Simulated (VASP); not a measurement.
# Y3Sn (I4/mmm) in VASP: notebook, part 2 of 2

VASP 6.6.1.

## 3. Single point, PBEsol (Ge replaced by Sn, lengths x 1.017, strained)

INCAR reads:

```
  PREC = Accurate
  ENCUT = 520
  EDIFF = 1E-6
  ISMEAR = 0
  SIGMA = 0.1
  LREAL = F
  LASPH = T
  NELM = 100
  ALGO = Normal
  ISIF = 2
  LWAVE = F
  LCHARG = F
  GGA = PS
  NBANDS = 32
```

KPOINTS reads:

```
regular mesh
0
Gamma
  14 14 14
```

POSCAR reads:

```
Y3Sn
1.0
   -2.2850905174      2.2850905174      5.1629623462
    2.2850905174     -2.2850905174      5.1629623462
    2.2850905174      2.2850905174     -5.1629623462
Y Sn
3 1
Direct
    0.7500000000      0.2500000000      0.5000000000
    0.2500000000      0.7500000000      0.5000000000
    0.5000000000      0.5000000000      0.0000000000
    0.0000000000      0.0000000000      0.0000000000
```

Potentials or basis: VASP PAW PBE potentials, release 64 (Y_sv, Sn_d).

Launch:

```sh
> cat potpaw_PBE.64/Y_sv/POTCAR potpaw_PBE.64/Sn_d/POTCAR > POTCAR
> mpirun -np 1 vasp_std > vasp.out
```

OUTCAR:

```text
PREC = Accurate
   ENCUT = 520
   EDIFF = 1E-6
   ISMEAR = 0
   LREAL = F
   LASPH = T
   NELM = 100
   ISIF = 2
   GGA = PS

 ion  position               nearest neighbor table
   1  0.750  0.250  0.500-   2 3.23   2 3.23   2 3.23   2 3.23   3 3.45   3 3.45   4 3.45   4 3.45
                             4 3.45   3 3.45   4 3.45   3 3.45
   2  0.250  0.750  0.500-   1 3.23   1 3.23   1 3.23   1 3.23   4 3.45   4 3.45   3 3.45   3 3.45
                             4 3.45   3 3.45   4 3.45   3 3.45
   3  0.500  0.500  0.000-   4 3.23   4 3.23   4 3.23   4 3.23   2 3.45   2 3.45   1 3.45   1 3.45
                             2 3.45   1 3.45   2 3.45   1 3.45
   4  0.000  0.000  0.000-   3 3.23   3 3.23   3 3.23   3 3.23   1 3.45   1 3.45   2 3.45   2 3.45
                             2 3.45   1 3.45   2 3.45   1 3.45

  LATTYP: Found a body centered tetragonal cell.
 ALAT       =     4.5701810348
 C/A-ratio  =     2.2594126171

  Lattice vectors:

 A1 = (  -2.2850905174,   2.2850905174,   5.1629623462)
 A2 = (   2.2850905174,  -2.2850905174,   5.1629623462)
 A3 = (   2.2850905174,   2.2850905174,  -5.1629623462)

Analysis of symmetry for initial positions (statically):
=====================================================================
 Subroutine PRICEL returns:
 Original cell was already a primitive cell.

 Routine SETGRP: Setting up the symmetry group for a
 body centered tetragonal supercell.

 Subroutine GETGRP returns: Found 16 space group operations
 (whereof 16 operations were pure point group operations)
 out of a pool of 16 trial point group operations.

The static configuration has the point symmetry D_4h.

Analysis of symmetry for dynamics (positions and initial velocities):
=====================================================================
 Subroutine PRICEL returns:
 Original cell was already a primitive cell.

 Routine SETGRP: Setting up the symmetry group for a
 body centered tetragonal supercell.

 Subroutine GETGRP returns: Found 16 space group operations
[... 128 lines left out ...]
  volume/ion in A,a.u.               =      26.96       181.93
  Fermi-wavevector in a.u.,A,eV,Ry     =   1.241230  2.345584 20.961835  1.540651
  Thomas-Fermi vector in A             =   2.375637
   LORBIT       =      0    0 simple, 1 ext, 2 COOP (PROOUT), +10 PAW based schemes
   GGA     = PS    functional components
   LHFCALC =     F    Hartree Fock is set to
   AEXX    =    0.0000 exact exchange contribution
   IVDW    =     0    specifies the selected vdW correction
   LEPSILON=     F    determine dielectric tensor
   LRPA    =     F    only Hartree local field effects (RPA)
 non-spin polarized calculation
 Gauss-broadening in eV      SIGMA  =   0.10
  energy-cutoff  :      520.00
  volume of cell :      107.84
 maximum number of plane-waves:      2935
 NGX is ok and might be reduce to    48
   NGX = 23   NGY = 23   NGZ = 23

 number of electron      47.0000003 magnetization

 Free energy of the ion-electron system (eV)
  ---------------------------------------------------
  ext. energy  EPLUGINS =         0.00000000
  ---------------------------------------------------
  free energy    TOTEN  =       -26.50499182 eV

  energy without entropy =      -26.48318145  energy(sigma->0) =      -26.49408664

 E-fermi :   4.9940     XC(G=0): -10.3829

 val. band max:        4.9937737213   @ k =   0.2857   0.1429   0.0714
 cond. band min:       4.9947921414   @ k =  -0.2143   0.1429  -0.0000
 fundamental gap:      0.0010184201
 Fermi energy:         4.9939584576

 k-point     1 :       0.0000    0.0000    0.0000
  band No.  band energies     occupation
      1     -37.4655      2.00000
      2     -37.3336      2.00000
      3     -37.2902      2.00000
      4     -17.7841      2.00000
      5     -17.7635      2.00000
      6     -17.7635      2.00000
[... 829 lines left out ...]
     31       8.2278      0.00000
     32       8.9301      0.00000

 [... further k-points ...]

------------------------ aborting loop because EDIFF is reached ----------------------------------------

  FORCE on cell =-STRESS in cart. coord.  units (eV):
  Direction    XX          YY          ZZ          XY          YZ          ZX
  --------------------------------------------------------------------------------------
  -------------------------------------------------------------------------------------
  Total        0.7410101      0.7410101      0.1155771      0.0000000      0.0000000      0.0000000
  in kB       11.0095344     11.0095344      1.7171837      0.0000000      0.0000000      0.0000000
  external PRESSURE =       7.9120842 kB  Pullay stress =       0.0000000 kB

 VOLUME and BASIS-vectors are now :
 -----------------------------------------------------------------------------
  energy-cutoff  :      520.00
  volume of cell :      107.84
      direct lattice vectors                 reciprocal lattice vectors
    -2.285090517  2.285090517  5.162962346     0.000000000  0.218809713  0.096843627
     2.285090517 -2.285090517  5.162962346     0.218809713  0.000000000  0.096843627
     2.285090517  2.285090517 -5.162962346     0.218809713  0.218809713  0.000000000

 POSITION                                       TOTAL-FORCE (eV/Angst)
 -----------------------------------------------------------------------------------
      0.00000      2.28509      2.58148        -0.000000      0.000000     -0.000000
      2.28509      0.00000      2.58148         0.000000     -0.000000      0.000000
      0.00000      0.00000      5.16296        -0.000000     -0.000000      0.000000
      0.00000      0.00000      0.00000        -0.000000     -0.000000      0.000000
 -----------------------------------------------------------------------------------
    total drift:                                0.000000     -0.000000      0.000000

  FREE ENERGIE OF THE ION-ELECTRON SYSTEM (eV)
  ---------------------------------------------------
  free  energy   TOTEN  =       -26.5049918239 eV

  energy  without entropy=      -26.4831814516  energy(sigma->0) =      -26.49408664
```

OSZICAR:

```text
N       E                     dE             d eps       ncg     rms          rms(c)
DAV:   1     0.372571178472E+03    0.37257E+03   -0.22207E+04 15744   0.165E+03
DAV:   2     0.146671222145E+02   -0.35790E+03   -0.34412E+03 15960   0.455E+02
DAV:   3    -0.230106839199E+02   -0.37678E+02   -0.35702E+02 22072   0.113E+02
DAV:   4    -0.273249351966E+02   -0.43143E+01   -0.42120E+01 22904   0.295E+01
DAV:   5    -0.274639921775E+02   -0.13906E+00   -0.13897E+00 22176   0.601E+00    0.438E+01
DAV:   6    -0.266194431771E+02    0.84455E+00   -0.12971E+00 23200   0.994E+00    0.279E+01
DAV:   7    -0.265500049868E+02    0.69438E-01   -0.20069E+00 19584   0.724E+00    0.291E+00
DAV:   8    -0.265064215515E+02    0.43583E-01   -0.51516E-01 19152   0.344E+00    0.845E-01
DAV:   9    -0.265053145516E+02    0.11070E-02   -0.25262E-02 21192   0.108E+00    0.475E-01
DAV:  10    -0.265050631455E+02    0.25141E-03   -0.47151E-03 20448   0.488E-01    0.202E-01
DAV:  11    -0.265049967396E+02    0.66406E-04   -0.77645E-04 22544   0.211E-01    0.511E-02
DAV:  12    -0.265049914739E+02    0.52656E-05   -0.58338E-05 19976   0.442E-02    0.135E-02
DAV:  13    -0.265049918239E+02   -0.34996E-06   -0.48924E-06 20376   0.143E-02
   1 F= -.26504992E+02 E0= -.26494087E+02  d E =-.218104E-01
```

stdout:

```text
POSCAR found type information on POSCAR Y Sn
 POSCAR found :  2 types and       4 ions
 scaLAPACK will be used
 -----------------------------------------------------------------------------
|                                                                             |
|                                                                             |
|     You enforced a specific xc type in the INCAR file but a different       |
|     I HOPE YOU KNOW WHAT YOU ARE DOING!                                     |
|                                                                             |
 -----------------------------------------------------------------------------

 LDA part: xc-table for (Slater+PW92), standard interpolation
 POSCAR, INCAR and KPOINTS ok, starting setup
 FFT: planning ... GRIDC
 FFT: planning ... GRID_SOFT
 FFT: planning ... GRID
 WAVECAR not read
 entering main loop
```

Run time: 14 min. Hardware: 1 thread of AMD EPYC 9R45 (Zen 5), shared host; peak memory 0.88 GiB.

What came out:

```yaml
Free_energy: -26.5050 eV
Pressure: 0.8 GPa
Band_gap_on_the_k_mesh: zero (an odd number of electrons rules out a gap without spin polarisation)
```

Stress tensor (GPa, compression positive):
```
1.10 0.00 0.00
0.00 1.10 0.00
0.00 0.00 0.17
```

Levels at points of the mesh, in eV from the Fermi level:
```
           k point  band 20  band 21  band 22  band 23  band 24  band 25  band 26  band 27  band 28  band 29
(0.00, 0.00, 0.00)    -2.28    -1.20    -1.20    -0.49     0.03     0.10     1.22     1.22     1.29     2.70
(0.50, 0.00, 0.00)    -2.49    -1.58    -0.77    -0.49     0.36     1.01     1.50     1.50     1.72     2.46
(0.50, 0.50, 0.00)    -1.89    -1.66    -1.54    -1.24     0.18     0.68     0.91     1.22     2.19     2.63
(0.50, 0.50, 0.50)    -2.04    -1.02    -0.57    -0.57    -0.23     0.04     0.04     0.47     2.03     2.70
```

Caveat: the cell differs from its parent crystal (Ge replaced by Sn, lengths x 1.017, strained); the PAW data sets were made with another functional, which shifts forces and pressure a little; spin-orbit coupling is left out, which moves the levels of the heavy elements.
